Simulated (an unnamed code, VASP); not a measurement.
## RbAsF6 in two plane-wave programs

Wanted: the spread between two codes on one cell, functional and k mesh. The cell is taken from a series of runs on this material, whose earlier steps may have relaxed, scaled, displaced or heated it; both programs get it as it stands.

Program: the unnamed code. Level of theory: plane waves, with VASP 6.6.1 beside it; PBEsol. Results are calculated unless marked as measured.

### 1. Set-up

It takes space group R-3 (No. 148, trigonal). Conventional cell: a = 7.435 Å, b = 7.435 Å, c = 7.428 Å, α = 90.00°, β = 90.00°, γ = 120.00°. Nearest to Rb lie 12 F at 2.94 to 3.05 Å. As has 6 F at 1.75 Å nearest. Nearest to F lie 1 As at 1.75 Å and 2 Rb at 2.94 to 3.05 Å. Farther neighbours and most contacts between anions are not listed.

As a file:

```xyz
8
Lattice="3.7175 2.1463 2.4759 -3.7175 2.1463 2.4759 0.0000 -4.2926 2.4759" Properties=species:S:1:pos:R:3 pbc="T T T"
Rb    0.0000    0.0000    3.7138
As    0.0000    0.0000    0.0000
F    -2.3591   -1.7380    3.9343
F     2.6847   -1.1740    3.9343
F     0.3256   -2.9121    3.4934
F    -2.6847    1.1740    3.4934
F     2.3591    1.7380    3.4934
F    -0.3256    2.9121    3.9343
```

### 2. VASP: dielectric response, PBEsol

The response to a field tests empty states and converges slowly with the mesh.

Lines of VASP's logs that name or quote its potential files are left out.

File INCAR:

```
SYSTEM = RbAsF6
PREC = Accurate
ENCUT = 520
EDIFF = 1E-08
NELM = 120
ISMEAR = 0
SIGMA = 0.01
LREAL = .FALSE.
ALGO = Normal
GGA = PS
NBANDS = 36
LORBIT = 11
LWAVE = .FALSE.
LCHARG = .FALSE.
ISIF = 2
LEPSILON = .TRUE.
LASPH = .TRUE.
GGA_COMPAT = .FALSE.
KPAR = 2
```

File POSCAR:

```
RbAsF6
1.0
    3.7174588025      2.1462758403      2.4758804286
   -3.7174588025      2.1462758403      2.4758804286
    0.0000000000     -4.2925516806      2.4758804286
Rb As F
1 1 6
Direct
    0.5000000000      0.5000000000      0.5000000000
    0.0000000000      0.0000000000      0.0000000000
    0.0774148000      0.7120121400      0.7996116400
    0.7996116400      0.0774148000      0.7120121400
    0.2879878600      0.2003883600      0.9225852000
    0.2003883600      0.9225852000      0.2879878600
    0.9225852000      0.2879878600      0.2003883600
    0.7120121400      0.7996116400      0.0774148000
```

File KPOINTS:

```
Automatic mesh
0
Gamma
4 4 4
0 0 0
```

Potentials, in the order of the species: Rb_sv, As and F (PBE family, release 64).

On the command line:

```
mpirun -np 2 vasp_std
```

Numbers of over 12 decimals in the logs are rounded to 6 here.

The program printed:

```text
[banner, memory and clock lines left out]
running    2 mpi-ranks, on    1 nodes
 distrk:  each k-point on    1 cores,    2 groups
 distr:  one band on    1 cores,    1 groups

 POSCAR found type information on POSCAR RbAsF
 POSCAR found :  3 types and       8 ions
|                                                                             |
|               ----> ADVICE to this user running VASP <----                  |
|                                                                             |
|     You enforced a specific xc type in the INCAR file but a different       |
|     [... a line on the potential file left out ...]
|     I HOPE YOU KNOW WHAT YOU ARE DOING!                                     |
|                                                                             |

 LDA part: xc-table for (Slater+PW92), standard interpolation
 POSCAR, INCAR and KPOINTS ok, starting setup
 FFT: planning ... GRIDC
 FFT: planning ... GRID_SOFT
 FFT: planning ... GRID
 WAVECAR not read
 entering main loop
       N       E                     dE             d eps       ncg     rms          rms(c)
DAV:   1     0.394756029646E+03    0.39476E+03   -0.31763E+04  1008   0.148E+03
DAV:   2    -0.180503222564E+02   -0.41281E+03   -0.40374E+03  1204   0.341E+02
DAV:   3    -0.404709617342E+02   -0.22421E+02   -0.22341E+02  1332   0.837E+01
DAV:   4    -0.410564139792E+02   -0.58545E+00   -0.58477E+00  1548   0.942E+00
DAV:   5    -0.410647235917E+02   -0.83096E-02   -0.83091E-02  1280   0.916E-01    0.132E+01
DAV:   6    -0.375256712019E+02    0.35391E+01   -0.12266E+01  1236   0.209E+01    0.561E+00
DAV:   7    -0.374471125173E+02    0.78559E-01   -0.71342E-01  1328   0.474E+00    0.273E+00
DAV:   8    -0.374088025623E+02    0.38310E-01   -0.10044E-01  1328   0.225E+00    0.466E-01
DAV:   9    -0.374084329325E+02    0.36963E-03   -0.11736E-02  1188   0.624E-01    0.198E-01
DAV:  10    -0.374088150803E+02   -0.38215E-03   -0.15000E-03  1292   0.251E-01    0.778E-02
DAV:  11    -0.374089133564E+02   -0.98276E-04   -0.17090E-04  1276   0.788E-02    0.285E-02
DAV:  12    -0.374089248850E+02   -0.11529E-04   -0.24066E-05  1304   0.327E-02    0.302E-03
DAV:  13    -0.374089263413E+02   -0.14563E-05   -0.25263E-06  1160   0.943E-03    0.151E-03
DAV:  14    -0.374089264045E+02   -0.63241E-07   -0.29307E-07  1320   0.325E-03    0.990E-04
DAV:  15    -0.374089264363E+02   -0.31750E-07   -0.14237E-08   920   0.715E-04    0.149E-04
DAV:  16    -0.374089264406E+02   -0.42910E-08   -0.16499E-09   816   0.231E-04
   1 F= -.37408926E+02 E0= -.37408926E+02  d E =-.124829E-71
 Linear response reoptimize wavefunctions to high precision
DAV:   1    -0.374089264413E+02   -0.75306E-09   -0.47270E-10   736   0.104E-04
DAV:   2    -0.374089264413E+02    0.53660E-10   -0.15381E-10   672   0.452E-05
 Linear response G [H, r] |phi>, progress :
  Direction:   1
       N       E                     dE             d eps       ncg     rms
RMM:   1    -0.204494676685E+03   -0.20449E+03    0.46243E+02  2119   0.113E+02
RMM:   2    -0.197053371621E+03    0.74413E+01   -0.16239E+01  1723   0.206E+01
RMM:   3    -0.197201000210E+03   -0.14763E+00   -0.86962E-01  2052   0.293E+00
RMM:   4    -0.197233550372E+03   -0.32550E-01   -0.13307E-01  2223   0.869E-01
RMM:   5    -0.197238530142E+03   -0.49798E-02   -0.23797E-02  2264   0.307E-01
RMM:   6    -0.197239398713E+03   -0.86857E-03   -0.66502E-03  2296   0.131E-01
RMM:   7    -0.197239560091E+03   -0.16138E-03   -0.19557E-03  2331   0.618E-02
RMM:   8    -0.197239614137E+03   -0.54046E-04   -0.77028E-04  2417   0.331E-02
RMM:   9    -0.197239624664E+03   -0.10527E-04    0.23800E-03  2351   0.194E-02
RMM:  10    -0.197239628469E+03   -0.38051E-05    0.11749E-05  2265   0.139E-02
RMM:  11    -0.197239630620E+03   -0.21514E-05    0.13059E-03  2190   0.116E-02
RMM:  12    -0.197239629685E+03    0.93503E-06    0.11667E-03  2148   0.107E-02
RMM:  13    -0.197239630460E+03   -0.77430E-06    0.86757E-04  2103   0.102E-02
RMM:  14    -0.197239630083E+03    0.37685E-06    0.10691E-03  2100   0.100E-02
RMM:  15    -0.197239631031E+03   -0.94803E-06    0.36228E-04  2066   0.989E-03
 Linear response G [H, r] |phi>, progress :
  Direction:   2
       N       E                     dE             d eps       ncg     rms
RMM:   1    -0.203940616964E+03   -0.20394E+03    0.46888E+02  2097   0.114E+02
RMM:   2    -0.197421245316E+03    0.65194E+01   -0.16046E+01  1715   0.206E+01
RMM:   3    -0.197564373270E+03   -0.14313E+00   -0.80336E-01  2018   0.286E+00
RMM:   4    -0.197592214199E+03   -0.27841E-01   -0.11601E-01  2206   0.824E-01
RMM:   5    -0.197596393481E+03   -0.41793E-02   -0.21407E-02  2241   0.288E-01
RMM:   6    -0.197597013894E+03   -0.62041E-03   -0.68792E-03  2294   0.122E-01
RMM:   7    -0.197597150417E+03   -0.13652E-03   -0.14805E-03  2316   0.569E-02
[...]
RMM:  12    -0.197323470660E+03    0.22029E-06   -0.93320E-04  2114   0.105E-02
RMM:  13    -0.197323469858E+03    0.80187E-06   -0.93499E-05  2072   0.984E-03
RMM:  14    -0.197323469197E+03    0.66061E-06   -0.23490E-04  2034   0.947E-03
RMM:  15    -0.197323471009E+03   -0.18118E-05   -0.29418E-05  2011   0.929E-03
RMM:  16    -0.197323470842E+03    0.16718E-06    0.11163E-04  2033   0.919E-03
 Linear response to external field (no local field effect), progress :
  Direction:   1
[...]
Linear response to external field (no local field effect), progress :
  Direction:   3
       N       E                     dE             d eps       ncg     rms          rms(c)
RMM:   1    -0.404870856334E+00   -0.40487E+00   -0.95964E-01  2006   0.288E+00
RMM:   2    -0.409490371497E+00   -0.46195E-02   -0.24479E-02  1904   0.601E-01
RMM:   3    -0.410826020322E+00   -0.13356E-02   -0.30557E-03  2094   0.139E-01
RMM:   4    -0.411046705198E+00   -0.22068E-03   -0.39164E-04  2219   0.463E-02
RMM:   5    -0.411079513308E+00   -0.32808E-04   -0.69784E-05  2240   0.184E-02
RMM:   6    -0.411085184375E+00   -0.56711E-05   -0.12366E-05  2197   0.776E-03
RMM:   7    -0.411086215039E+00   -0.10307E-05   -0.28195E-07  2162   0.356E-03
RMM:   8    -0.411086381289E+00   -0.16625E-06    0.38694E-07  2112   0.154E-03
RMM:   9    -0.411086404762E+00   -0.23473E-07    0.54568E-06  2072   0.839E-04
RMM:  10    -0.411086407993E+00   -0.32314E-08   -0.36795E-07  1928   0.589E-04
RMM:  11    -0.411086408778E+00   -0.78507E-09   -0.59359E-07  1759   0.503E-04
RMM:  12    -0.411086409119E+00   -0.34120E-09   -0.46006E-07  1604   0.477E-04
RMM:  13    -0.411086409075E+00    0.44224E-10   -0.83630E-07  1506   0.468E-04
RMM:  14    -0.411086409074E+00    0.13106E-11   -0.10683E-06  1429   0.463E-04
 change of polarisation eV/A/(eV/A) component  3 :    -0.009    -0.011     0.822
 dielectric tensor                  component  3 :    -0.013    -0.017     2.255
 Linear response to external field, progress :
  Direction:   1
       N       E                     dE             d eps       ncg     rms          rms(c)
RMM:   1    -0.397944893229E+00   -0.39794E+00   -0.94710E-01  5225   0.288E+00
RMM:   2    -0.403047738465E+00   -0.51028E-02   -0.24277E-02  5017   0.612E-01    0.150E+00
RMM:   3    -0.353713331775E+00    0.49334E-01   -0.14925E-01  4575   0.184E+00    0.639E-01
RMM:   4    -0.355106009444E+00   -0.13927E-02   -0.10518E-02  4616   0.527E-01    0.330E-01
RMM:   5    -0.366913458458E+00   -0.11807E-01   -0.73419E-03  4633   0.436E-01    0.711E-02
RMM:   6    -0.370300088454E+00   -0.33866E-02   -0.88937E-04  5075   0.116E-01    0.346E-02
RMM:   7    -0.370982197541E+00   -0.68211E-03   -0.21089E-04  4958   0.695E-02    0.173E-02
RMM:   8    -0.371247461554E+00   -0.26526E-03   -0.27086E-05  5127   0.256E-02    0.228E-03
RMM:   9    -0.371212736993E+00    0.34725E-04    0.38146E-05  5629   0.760E-03    0.232E-03
RMM:  10    -0.371227095198E+00   -0.14358E-04   -0.35379E-05  5734   0.361E-03    0.850E-04
RMM:  11    -0.371227545731E+00   -0.45053E-06    0.97412E-06  5858   0.180E-03    0.212E-04
RMM:  12    -0.371227423104E+00    0.12263E-06    0.10710E-05  5944   0.857E-04    0.559E-05
RMM:  13    -0.371227931713E+00   -0.50861E-06    0.39365E-07  5588   0.587E-04    0.294E-05
RMM:  14    -0.371228291480E+00   -0.35977E-06    0.32501E-06  5231   0.510E-04    0.171E-05
RMM:  15    -0.371228314515E+00   -0.23035E-07   -0.56470E-07  4586   0.483E-04    0.967E-06
 change of polarisation eV/A/(eV/A) component  1 :     0.681     0.000    -0.000
 dielectric tensor                  component  1 :     2.039     0.000    -0.000
 Linear response to external field, progress :
  Direction:   2
       N       E                     dE             d eps       ncg     rms          rms(c)
RMM:   1    -0.398255062221E+00   -0.39826E+00   -0.95020E-01  5224   0.287E+00
RMM:   2    -0.403027159538E+00   -0.47721E-02   -0.24351E-02  5026   0.610E-01    0.150E+00
RMM:   3    -0.353718607317E+00    0.49309E-01   -0.14938E-01  4563   0.184E+00    0.639E-01
RMM:   4    -0.355101258255E+00   -0.13827E-02   -0.10497E-02  4634   0.527E-01    0.330E-01
RMM:   5    -0.366907648929E+00   -0.11806E-01   -0.73157E-03  4629   0.435E-01    0.711E-02
RMM:   6    -0.370305520272E+00   -0.33979E-02   -0.89704E-04  5070   0.116E-01    0.347E-02
RMM:   7    -0.370981630033E+00   -0.67611E-03   -0.20559E-04  4965   0.689E-02    0.170E-02
RMM:   8    -0.371248872954E+00   -0.26724E-03   -0.30125E-05  5122   0.250E-02    0.219E-03
RMM:   9    -0.371214132124E+00    0.34741E-04   -0.61935E-05  5617   0.753E-03    0.222E-03
RMM:  10    -0.371227196941E+00   -0.13065E-04    0.25114E-05  5740   0.348E-03    0.881E-04
RMM:  11    -0.371228155915E+00   -0.95897E-06    0.10129E-05  5827   0.177E-03    0.224E-04
RMM:  12    -0.371227334949E+00    0.82097E-06    0.20584E-06  5888   0.847E-04    0.547E-05
RMM:  13    -0.371227902027E+00   -0.56708E-06    0.55247E-06  5573   0.579E-04    0.297E-05
RMM:  14    -0.371228230955E+00   -0.32893E-06    0.16718E-06  5112   0.507E-04    0.143E-05
RMM:  15    -0.371228382398E+00   -0.15144E-06   -0.12629E-06  4545   0.482E-04    0.727E-06
 change of polarisation eV/A/(eV/A) component  2 :    -0.000     0.681     0.000
 dielectric tensor                  component  2 :    -0.000     2.039     0.000
 Linear response to external field, progress :
  Direction:   3
       N       E                     dE             d eps       ncg     rms          rms(c)
RMM:   1    -0.404870856334E+00   -0.40487E+00   -0.95964E-01  2006   0.288E+00
RMM:   2    -0.409490377053E+00   -0.46195E-02   -0.24479E-02  1904   0.601E-01    0.149E+00
RMM:   3    -0.364160846820E+00    0.45330E-01   -0.13259E-01  1783   0.178E+00    0.647E-01
RMM:   4    -0.366926451227E+00   -0.27656E-02   -0.10184E-02  1811   0.528E-01    0.333E-01
RMM:   5    -0.379906253865E+00   -0.12980E-01   -0.70616E-03  1799   0.429E-01    0.695E-02
RMM:   6    -0.383418334229E+00   -0.35121E-02   -0.82539E-04  1968   0.112E-01    0.323E-02
RMM:   7    -0.384240095932E+00   -0.82176E-03   -0.17265E-04  1928   0.608E-02    0.146E-02
RMM:   8    -0.384565293319E+00   -0.32520E-03   -0.15529E-05  1964   0.231E-02    0.264E-03
RMM:   9    -0.384527286656E+00    0.38007E-04   -0.19076E-05  2173   0.613E-03    0.136E-03
RMM:  10    -0.384547336292E+00   -0.20050E-04    0.26937E-06  2210   0.251E-03    0.764E-04
RMM:  11    -0.384550312190E+00   -0.29759E-05   -0.94438E-06  2149   0.147E-03    0.163E-04
RMM:  12    -0.384551558378E+00   -0.12462E-05   -0.54896E-07  2210   0.716E-04    0.468E-05
RMM:  13    -0.384551504145E+00    0.54233E-07   -0.72941E-08  2057   0.498E-04    0.314E-05
RMM:  14    -0.384551728320E+00   -0.22418E-06    0.10451E-06  1905   0.437E-04    0.126E-05
RMM:  15    -0.384551793790E+00   -0.65470E-07    0.11890E-06  1713   0.420E-04    0.239E-06
 change of polarisation eV/A/(eV/A) component  3 :    -0.008    -0.010     0.704
 dielectric tensor                  component  3 :    -0.013    -0.015     2.075
 Born effective charges drift removed
```

OUTCAR, selected parts (step 2):

```text
ion  position               nearest neighbor table
   1  0.500  0.500  0.500-   5 2.94   8 2.94   7 2.94   3 2.94   4 2.94   6 2.94   8 3.05   5 3.05
                             4 3.05   6 3.05   3 3.05   7 3.05   2 3.71   2 3.71
   2  0.000  0.000  0.000-   5 1.75   8 1.75   6 1.75   4 1.75   7 1.75   3 1.75   1 3.71   1 3.71

  LATTYP: Found a trigonal (rhomboedric) cell.
 ALAT       =     4.9553994620
 COS(alpha) =    -0.1255505009

 Subroutine GETGRP returns: Found  6 space group operations
 (whereof  6 operations were pure point group operations)

The static configuration has the point symmetry S_6 .

 Found     14 irreducible k-points:

   k-points           NKPTS =     14   k-points in BZ     NKDIM =     14   number of bands    NBANDS=     36

   dimension x,y,z NGX =    40 NGY =   40 NGZ =   40
   dimension x,y,z NGXF=    80 NGYF=   80 NGZF=   80

   ENCUT  =  520.0 eV  38.22 Ry    6.18 a.u.   9.21  9.21  9.21*2*pi/ulx,y,z

   NELECT =      56.0000    total number of electrons

 k-points in reciprocal lattice and weights: Automatic mesh
   0.00000000  0.00000000  0.00000000       0.016
   0.25000000 -0.00000000 -0.00000000       0.094
   0.50000000 -0.00000000 -0.00000000       0.047
   0.25000000  0.25000000 -0.00000000       0.094
   0.50000000  0.25000000 -0.00000000       0.094
   0.50000000 -0.00000000 -0.25000000       0.094
  -0.25000000  0.25000000  0.00000000       0.094
   0.50000000  0.50000000 -0.00000000       0.047
   0.25000000  0.25000000  0.25000000       0.031
[...]
-0.25000000  0.50000000  0.25000000       0.094
   0.50000000  0.50000000  0.50000000       0.016

 average (electrostatic) potential at core
       1 -36.6569       2 -56.7175       3 -79.3727       4 -79.3727       5 -79.3727
       6 -79.3727       7 -79.3727       8 -79.3727

  Total        1.9514400      1.9514400      2.1296265     -0.0000000      0.0000000      0.0000000
  in kB       26.3786871     26.3786871     28.7873316     -0.0000005      0.0000000      0.0000000
  external PRESSURE =      27.1815686 kB  Pullay stress =       0.0000000 kB

  energy-cutoff  :      520.00
  volume of cell :      118.53
      direct lattice vectors                 reciprocal lattice vectors
     3.717458802  2.146275840  2.475880429     0.134500482  0.077653889  0.134632242
    -3.717458802  2.146275840  2.475880429    -0.134500482  0.077653889  0.134632242
     0.000000000 -4.292551681  2.475880429     0.000000000 -0.155307779  0.134632242

 POSITION                                       TOTAL-FORCE (eV/Angst)
 -----------------------------------------------------------------------------------
      0.00000      0.00000      3.71382        -0.000000      0.000000     -0.000000
      0.00000      0.00000      0.00000        -0.000000      0.000000     -0.000000
     -2.35909     -1.73805      3.93427         0.349795      0.108905     -0.287422
      2.68474     -1.17401      3.93427        -0.269212      0.248479     -0.287422
      0.32565     -2.91205      3.49337         0.080584      0.357384      0.287422
     -2.68474      1.17401      3.49337         0.269212     -0.248479      0.287422
      2.35909      1.73805      3.49337        -0.349795     -0.108905      0.287422
     -0.32565      2.91205      3.93427        -0.080584     -0.357384     -0.287422
 -----------------------------------------------------------------------------------
    total drift:                                0.000000     -0.000000      0.000000

 MACROSCOPIC STATIC DIELECTRIC TENSOR (including local field effects in DFT)
 ------------------------------------------------------
           2.039435    -0.000004     0.000000
           0.000004     2.039435     0.000000
           0.000000    -0.000000     2.074527
 ------------------------------------------------------

 PIEZOELECTRIC TENSOR (including local field effects)  for field in x, y, z        (C/m^2)
          XX          YY          ZZ          XY          YZ          ZX
  --------------------------------------------------------------------------------
  x     0.00000     0.00000     0.00000     0.00000     0.00000     0.00000
  y     0.00000     0.00000     0.00000     0.00000     0.00000     0.00000
  z     0.00000     0.00000     0.00000     0.00000     0.00000     0.00000

 BORN EFFECTIVE CHARGES (including local field effects) (in |e|, cummulative output)
 ---------------------------------------------------------------------------------
 ion    1
    1     1.28470     0.02671     0.00000
    2    -0.02671     1.28470    -0.00000
    3     0.00000     0.00000     1.31105
 ion    2
    1     3.75195    -0.06408     0.00000
    2     0.06408     3.75195     0.00000
    3     0.00000     0.00000     3.96148
 ion    3
    1    -1.02953    -0.15150     0.27333
    2    -0.16396    -0.64935     0.08587
    3     0.27177     0.09172    -0.87875
 ion    4
    1    -0.88100     0.24972    -0.21103
    2     0.23726    -0.79789     0.19378
    3    -0.21532     0.18949    -0.87875
 ion    5
    1    -0.60780    -0.07953    -0.06230
    2    -0.09199    -1.07109    -0.27964
    3    -0.05645    -0.28122    -0.87875
 ion    6
    1    -0.88100     0.24972    -0.21103
    2     0.23726    -0.79789     0.19378
    3    -0.21532     0.18949    -0.87875
 ion    7
    1    -1.02953    -0.15150     0.27333
    2    -0.16396    -0.64935     0.08587
    3     0.27177     0.09172    -0.87875
 ion    8
    1    -0.60780    -0.07953    -0.06230
    2    -0.09199    -1.07109    -0.27964
    3    -0.05645    -0.28122    -0.87875
```

(Continued in part 2 of 2.)

[Lines on the potential files, build, host, timing and source positions are cut from VASP's logs without a mark.]

[Logs are printed without paths, hosts, clocks, repeated set-up lines and the standing remarks that a program may print on its own settings, such as how far it seeks lower states.]

[Hosts, paths, dates, database ids (printed as entryN), source tags and the programs' standing remarks are cut or masked in the printed files.]

[VASP runs that did not converge can be left out without a line of their own.]
